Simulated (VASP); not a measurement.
# CaHBr (P4/nmm) in VASP: single point with r2SCAN

Aim: the single point of CaHBr with r2SCAN.

Everything below comes from runs of VASP 6.6.1. Logs are shortened: lines on timing, memory, paths and dates and some standing lists are left out, and cuts for length are marked.

### Step 1. The cell of the first run

Symmetry: P4/nmm, No. 129, tetragonal system. Conventional cell: a = 3.858 Å, b = 3.858 Å, c = 7.911 Å, α = 90.00°, β = 90.00°, γ = 90.00°. Ca (site symmetry 4mm) has 4 H at 2.22 Å within 2.9 Å. Within 2.9 Å of H (site symmetry -4m2) lie 4 Ca at 2.22 Å and 4 H at 2.73 Å. Br (site symmetry 4mm) has 6 Ca at 3.11 to 4.19 Å and 4 H at 3.25 Å and 8 Br at 3.83 to 3.86 Å within 4.2 Å.

### Step 2. Single point, r2SCAN

POSCAR

```
CaHBr
1.0
    3.8580000000      0.0000000000      0.0000000000
    0.0000000000      3.8580000000      0.0000000000
    0.0000000000      0.0000000000      7.9110000000
Ca H Br
2 2 2
Direct
    0.0000000000      0.5000000000      0.1400000000
    0.5000000000      0.0000000000      0.8600000000
    0.0000000000      0.0000000000      0.0000000000
    0.5000000000      0.5000000000      0.0000000000
    0.0000000000      0.5000000000      0.6700000000
    0.5000000000      0.0000000000      0.3300000000
```

INCAR.step1

```
  ALGO = Normal
  EDIFF = 1E-5
  ENCUT = 550
  GGA = PE
  GGA_COMPAT = F
  ISMEAR = 0
  LASPH = T
  LCHARG = F
  LREAL = F
  LWAVE = T
  NBANDS = 27
  NELM = 120
  PREC = Accurate
  SIGMA = 0.01
```

INCAR.step2

```
  ALGO = Normal
  EDIFF = 1E-6
  ENCUT = 550
  GGA_COMPAT = F
  ISIF = 2
  ISMEAR = 0
  ISTART = 1
  LASPH = T
  LCHARG = T
  LELF = T
  LMIXTAU = T
  LREAL = F
  LVHAR = T
  LWAVE = F
  METAGGA = R2SCAN
  NBANDS = 27
  NELM = 120
  PREC = Accurate
  SIGMA = 0.01
```

KPOINTS

```
k-points
0
Gamma
  4 4 2
```

Potentials or basis: VASP PAW PBE potentials, release 64 (Ca_sv, H, Br).

On the command line:

```sh
$ cat potpaw_PBE.64/Ca_sv/POTCAR potpaw_PBE.64/H/POTCAR potpaw_PBE.64/Br/POTCAR > POTCAR
$ cp INCAR.step1 INCAR
$ mpirun -np 1 vasp_std > vasp.out
$ cp INCAR.step2 INCAR
$ mpirun -np 1 vasp_std > vasp.out
```

OUTCAR:

```text
EDIFF = 1E-6
   ENCUT = 550
   ISIF = 2
   ISMEAR = 0
   ISTART = 1
   LASPH = T
   LREAL = F
   METAGGA = R2SCAN
   NELM = 120
   PREC = Accurate

 ion  position               nearest neighbor table
   1  0.000  0.500  0.140-
   2  0.500  0.000  0.860-
   3  0.000  0.000  0.000-
   4  0.500  0.500  0.000-
   5  0.000  0.500  0.670-
   6  0.500  0.000  0.330-

  LATTYP: Found a simple tetragonal cell.
 ALAT       =     3.8580000000
 C/A-ratio  =     2.0505443235

  Lattice vectors:

 A1 = (   3.8580000000,   0.0000000000,   0.0000000000)
 A2 = (   0.0000000000,   3.8580000000,   0.0000000000)
 A3 = (   0.0000000000,   0.0000000000,   7.9110000000)

Analysis of symmetry for initial positions (statically):
=====================================================================
 Subroutine PRICEL returns:
 Original cell was already a primitive cell.

 Routine SETGRP: Setting up the symmetry group for a
 simple tetragonal supercell.

 Subroutine GETGRP returns: Found 16 space group operations
 (whereof  8 operations were pure point group operations)
 out of a pool of 16 trial point group operations.

The static configuration has the point symmetry D_2d.
 The point group associated with its full space group is D_4h.

Analysis of symmetry for dynamics (positions and initial velocities):
=====================================================================
 Subroutine PRICEL returns:
 Original cell was already a primitive cell.

 Routine SETGRP: Setting up the symmetry group for a
 simple tetragonal supercell.

 Subroutine GETGRP returns: Found 16 space group operations
 (whereof  8 operations were pure point group operations)
 out of a pool of 16 trial point group operations.

The dynamic configuration has the point symmetry D_2d.
 The point group associated with its full space group is D_4h.

 Subroutine INISYM returns: Found 16 space group operations
 (whereof  8 operations are pure point group operations),
 and found     1 'primitive' translations

----------------------------------------------------------------------------------------

                                     Primitive cell

  volume of cell :     117.7486

  direct lattice vectors                    reciprocal lattice vectors
     3.858000000  0.000000000  0.000000000     0.259201659  0.000000000  0.000000000
     0.000000000  3.858000000  0.000000000     0.000000000  0.259201659  0.000000000
     0.000000000  0.000000000  7.911000000     0.000000000  0.000000000  0.126406270

  length of vectors
     3.858000000  3.858000000  7.911000000     0.259201659  0.259201659  0.126406270

  position of ions in fractional coordinates (direct lattice)
     0.000000000  0.500000000  0.140000000
     0.500000000  0.000000000  0.860000000
     0.000000000  0.000000000  0.000000000
     0.500000000  0.500000000  0.000000000
     0.000000000  0.500000000  0.670000000
     0.500000000  0.000000000  0.330000000

  ion indices of the primitive-cell ions
   primitive index   ion index
                 1           1
                 2           2
                 3           3
                 4           4
                 5           5
                 6           6

----------------------------------------------------------------------------------------

 KPOINTS: k-points

Automatic generation of k-mesh.
 Grid dimensions read from file:
 generate k-points for:    4    4    2

 Generating k-lattice:

  Cartesian coordinates                     Fractional coordinates (reciprocal lattice)
     0.064800415  0.000000000  0.000000000     0.250000000  0.000000000  0.000000000
     0.000000000  0.064800415  0.000000000     0.000000000  0.250000000  0.000000000
     0.000000000  0.000000000  0.063203135     0.000000000  0.000000000  0.500000000

  Length of vectors
     0.064800415  0.064800415  0.063203135

  Shift w.r.t. Gamma in fractional coordinates (k-lattice)
     0.000000000  0.000000000  0.000000000

 Subroutine IBZKPT returns following result:
 ===========================================

 Found     12 irreducible k-points:

 Following reciprocal coordinates:
            Coordinates               Weight
  0.000000  0.000000  0.000000      1.000000
  0.250000  0.000000  0.000000      4.000000
  0.500000  0.000000  0.000000      2.000000
  0.250000  0.250000  0.000000      4.000000
  0.500000  0.250000  0.000000      4.000000
  0.500000  0.500000  0.000000      1.000000
  0.000000  0.000000  0.500000      1.000000
  0.250000  0.000000  0.500000      4.000000
  0.500000  0.000000  0.500000      2.000000
  0.250000  0.250000  0.500000      4.000000
  0.500000  0.250000  0.500000      4.000000
  0.500000  0.500000  0.500000      1.000000
   k-points           NKPTS =     12   k-points in BZ     NKDIM =     12   number of bands    NBANDS=     27
   number of dos      NEDOS =    301   number of ions     NIONS =      6
   total plane-waves  NPLWV =  57600
   dimension x,y,z NGX =    30 NGY =   30 NGZ =   64
   dimension x,y,z NGXF=    60 NGYF=   60 NGZF=  128
   ions per type =               2   2   2
   NGX,Y,Z   is equivalent  to a cutoff of  12.93, 12.93, 13.45 a.u.
   NGXF,Y,Z  is equivalent  to a cutoff of  25.85, 25.85, 26.90 a.u.
 SYSTEM =  unknown system
   PREC   = accura    normal or accurate (medium, high low for compatibility)
   ISTART =      1    job   : 0-new  1-cont  2-samecut
   ICHARG =      0    charge: 1-file 2-atom 10-const
   ISPIN  =      1    spin polarized calculation?
   LNONCOLLINEAR =      F non collinear calculations
   LSORBIT =      F    spin-orbit coupling
   LASPH  =      T    aspherical Exc in radial PAW
   ENCUT  =  550.0 eV  40.42 Ry    6.36 a.u.   7.38  7.38 15.13*2*pi/ulx,y,z
   NELM   =    120;   NELMIN=  2; NELMDL=  0     # of ELM steps
   EDIFF  = 0.1E-05   stopping-criterion for ELM
   LREAL  =      F    real-space projection
   EDIFFG = 0.1E-04   stopping-criterion for IOM
   NSW    =      0    number of steps for IOM
   IBRION =     -1    ionic relax: 0-MD 1-quasi-New 2-CG
   NFREE  =      0    steps in history (QN), initial steepest desc. (CG)
   ISIF   =      2    stress and relaxation
   ISYM   =      2    0-nonsym 1-usesym 2-fastsym
   POTIM  = 0.5000    time-step for ionic-motion
   TEBEG  =    0.0;   TEEND  =   0.0 temperature during run
   PSTRESS=    0.0 pullay stress
   NELECT =      36.0000    total number of electrons
   NUPDOWN=      -1.0000    fix difference up-down
   EMIN   =  10.00;   EMAX   =-10.00  energy-range for DOS
   EFERMI =   0.00;   METHOD = LEGACY
   ISMEAR =     0;   SIGMA  =   0.01  broadening in eV -4-tet -1-fermi 0-gaus
   EFERMI_NEDOS =   21; number of points for ismear=-14 and -15
   IALGO  =     38    algorithm
   IMIX   =      4    mixing-type and parameters
     AMIX     =   0.40;   BMIX     =  1.00
     AMIX_MAG =   1.60;   BMIX_MAG =  1.00
  volume/ion in A,a.u.               =      19.62       132.43
  Fermi-wavevector in a.u.,A,eV,Ry     =   1.102868  2.084119 16.549023  1.216319
  Thomas-Fermi vector in A             =   2.239318
   LORBIT       =      0    0 simple, 1 ext, 2 COOP (PROOUT), +10 PAW based schemes
   METAGGA = R2SCAN    functional components
   LHFCALC =     F    Hartree Fock is set to
   AEXX    =    0.0000 exact exchange contribution
   IVDW    =     0    specifies the selected vdW correction
   LEPSILON=     F    determine dielectric tensor
   LRPA    =     F    only Hartree local field effects (RPA)
 non-spin polarized calculation
 Gauss-broadening in eV      SIGMA  =   0.01
  energy-cutoff  :      550.00
  volume of cell :      117.75
 maximum number of plane-waves:      3487
 NGX is ok and might be reduce to    30
   NGX = 15   NGY = 15   NGZ = 31

 number of electron      36.0000010 magnetization

 Free energy of the ion-electron system (eV)
  ---------------------------------------------------
  ext. energy  EPLUGINS =         0.00000000
  ---------------------------------------------------
  free energy    TOTEN  =       -56.42433276 eV

  energy without entropy =      -56.42433276  energy(sigma->0) =      -56.42433276

 E-fermi :   0.8704     XC(G=0):  -9.3160

 val. band max:        0.7570041698   @ k =   0.0000   0.0000   0.5000
 cond. band min:       5.0211617500   @ k =   0.5000   0.5000   0.0000
 fundamental gap:      4.2641575802
 Fermi energy:         0.8703631388

 k-point     1 :       0.0000    0.0000    0.0000
  band No.  band energies     occupation
      1     -39.9119      2.00000
      2     -39.8716      2.00000
      3     -20.1847      2.00000
      4     -20.0273      2.00000
      5     -20.0273      2.00000
      6     -20.0161      2.00000
[... 19 lines left out ...]
     26       8.1058      0.00000
     27       8.3305      0.00000

 k-point     2 :       0.2500    0.0000    0.0000
  band No.  band energies     occupation
      1     -39.9027      2.00000
      2     -39.8742      2.00000
      3     -20.1778      2.00000
      4     -20.1249      2.00000
      5     -20.0078      2.00000
      6     -19.9807      2.00000
[... 19 lines left out ...]
     26       7.9292      0.00000
     27       8.4043      0.00000

 k-point     3 :       0.5000    0.0000    0.0000
  band No.  band energies     occupation
      1     -39.8851      2.00000
      2     -39.8851      2.00000
      3     -20.1895      2.00000
      4     -20.1895      2.00000
      5     -19.9934      2.00000
      6     -19.9934      2.00000
[... 19 lines left out ...]
     26       8.1487      0.00000
     27       8.2609      0.00000

 k-point     4 :       0.2500    0.2500    0.0000
  band No.  band energies     occupation
      1     -39.8952      2.00000
      2     -39.8751      2.00000
      3     -20.1703      2.00000
      4     -20.1009      2.00000
      5     -20.0921      2.00000
      6     -20.0115      2.00000
[... 19 lines left out ...]
     26       8.3226      0.00000
     27       8.5231      0.00000
[... 156 lines left out ...]
      4     -20.1009      2.00000
      5     -20.0929      2.00000
      6     -20.0108      2.00000
[... 19 lines left out ...]
     26       8.2019      0.00000
     27       8.4797      0.00000

 k-point    11 :       0.5000    0.2500    0.5000
  band No.  band energies     occupation
      1     -39.8818      2.00000
      2     -39.8818      2.00000
      3     -20.1721      2.00000
      4     -20.1721      2.00000
      5     -20.0445      2.00000
      6     -20.0445      2.00000
[... 19 lines left out ...]
     26       8.1748      0.00000
     27       8.2724      0.00000

 k-point    12 :       0.5000    0.5000    0.5000
  band No.  band energies     occupation
      1     -39.8786      2.00000
      2     -39.8786      2.00000
      3     -20.1737      2.00000
      4     -20.1737      2.00000
      5     -20.0621      2.00000
      6     -20.0621      2.00000
[... 19 lines left out ...]
     26       8.3497      0.00000
     27       8.7398      0.00000

------------------------ aborting loop because EDIFF is reached ----------------------------------------

  FORCE on cell =-STRESS in cart. coord.  units (eV):
  Direction    XX          YY          ZZ          XY          YZ          ZX
  --------------------------------------------------------------------------------------
  -------------------------------------------------------------------------------------
  Total        0.7134855      0.7134855      0.6541963      0.0000000      0.0000000     -0.0000000
  in kB        9.7082268      9.7082268      8.9014923      0.0000000      0.0000000     -0.0000000
  external PRESSURE =       9.4393153 kB  Pullay stress =       0.0000000 kB

 VOLUME and BASIS-vectors are now :
 -----------------------------------------------------------------------------
  energy-cutoff  :      550.00
  volume of cell :      117.75
      direct lattice vectors                 reciprocal lattice vectors
     3.858000000  0.000000000  0.000000000     0.259201659  0.000000000  0.000000000
     0.000000000  3.858000000  0.000000000     0.000000000  0.259201659  0.000000000
     0.000000000  0.000000000  7.911000000     0.000000000  0.000000000  0.126406270

 POSITION                                       TOTAL-FORCE (eV/Angst)
 -----------------------------------------------------------------------------------
      0.00000      1.92900      1.10754         0.000000     -0.000000      1.283338
      1.92900      0.00000      6.80346        -0.000000     -0.000000     -1.283338
      0.00000      0.00000      0.00000        -0.000000     -0.000000      0.000000
      1.92900      1.92900      0.00000         0.000000      0.000000      0.000000
      0.00000      1.92900      5.30037        -0.000000     -0.000000      0.573172
      1.92900      0.00000      2.61063         0.000000     -0.000000     -0.573172
 -----------------------------------------------------------------------------------
    total drift:                                0.000000      0.000000     -0.000000

  FREE ENERGIE OF THE ION-ELECTRON SYSTEM (eV)
  ---------------------------------------------------
  free  energy   TOTEN  =       -56.4243327624 eV

  energy  without entropy=      -56.4243327624  energy(sigma->0) =      -56.42433276
```

Wall time 3.2 min (1 thread of Intel Xeon 8481C, shared host); peak memory 0.26 GiB.

What came out:

| Quantity | Value |
| --- | --- |
| Free energy | -56.4243 eV |
| Pressure | 0.9 GPa |
| Largest force | 1.283 eV/Å |
| Band gap on the k mesh | 4.26 eV (least direct gap 4.70 eV) |

Forces in eV/Å, atoms in the order of the input:
```
Ca   0.000  0.000  1.283
Ca   0.000  0.000 -1.283
H    0.000  0.000  0.000
H    0.000  0.000  0.000
Br   0.000  0.000  0.573
Br   0.000  0.000 -0.573
```

Levels at points of the mesh, in eV from the valence-band top:
| k point | band 15 | band 16 | band 17 | band 18 | band 19 | band 20 | band 21 | band 22 |
| --- | --- | --- | --- | --- | --- | --- | --- | --- |
| (0.00, 0.00, 0.00) | -1.03 | -1.03 | -0.61 | -0.61 | 4.70 | 4.79 | 5.45 | 5.45 |
| (0.50, 0.00, 0.00) | -0.74 | -0.74 | -0.55 | -0.55 | 4.98 | 4.98 | 5.44 | 5.44 |
| (0.50, 0.50, 0.00) | -1.68 | -1.68 | -1.53 | -1.53 | 4.26 | 4.26 | 7.00 | 7.00 |
| (0.00, 0.00, 0.50) | -1.05 | -0.58 | -0.58 | 0.00 | 4.70 | 4.73 | 5.45 | 5.45 |
| (0.50, 0.00, 0.50) | -1.16 | -1.16 | -0.74 | -0.74 | 5.40 | 5.40 | 5.53 | 5.53 |
| (0.50, 0.50, 0.50) | -1.58 | -1.58 | -1.49 | -1.49 | 4.91 | 4.91 | 6.29 | 6.29 |

Caveat: the PAW data sets were made with another functional, which shifts forces and pressure a little.
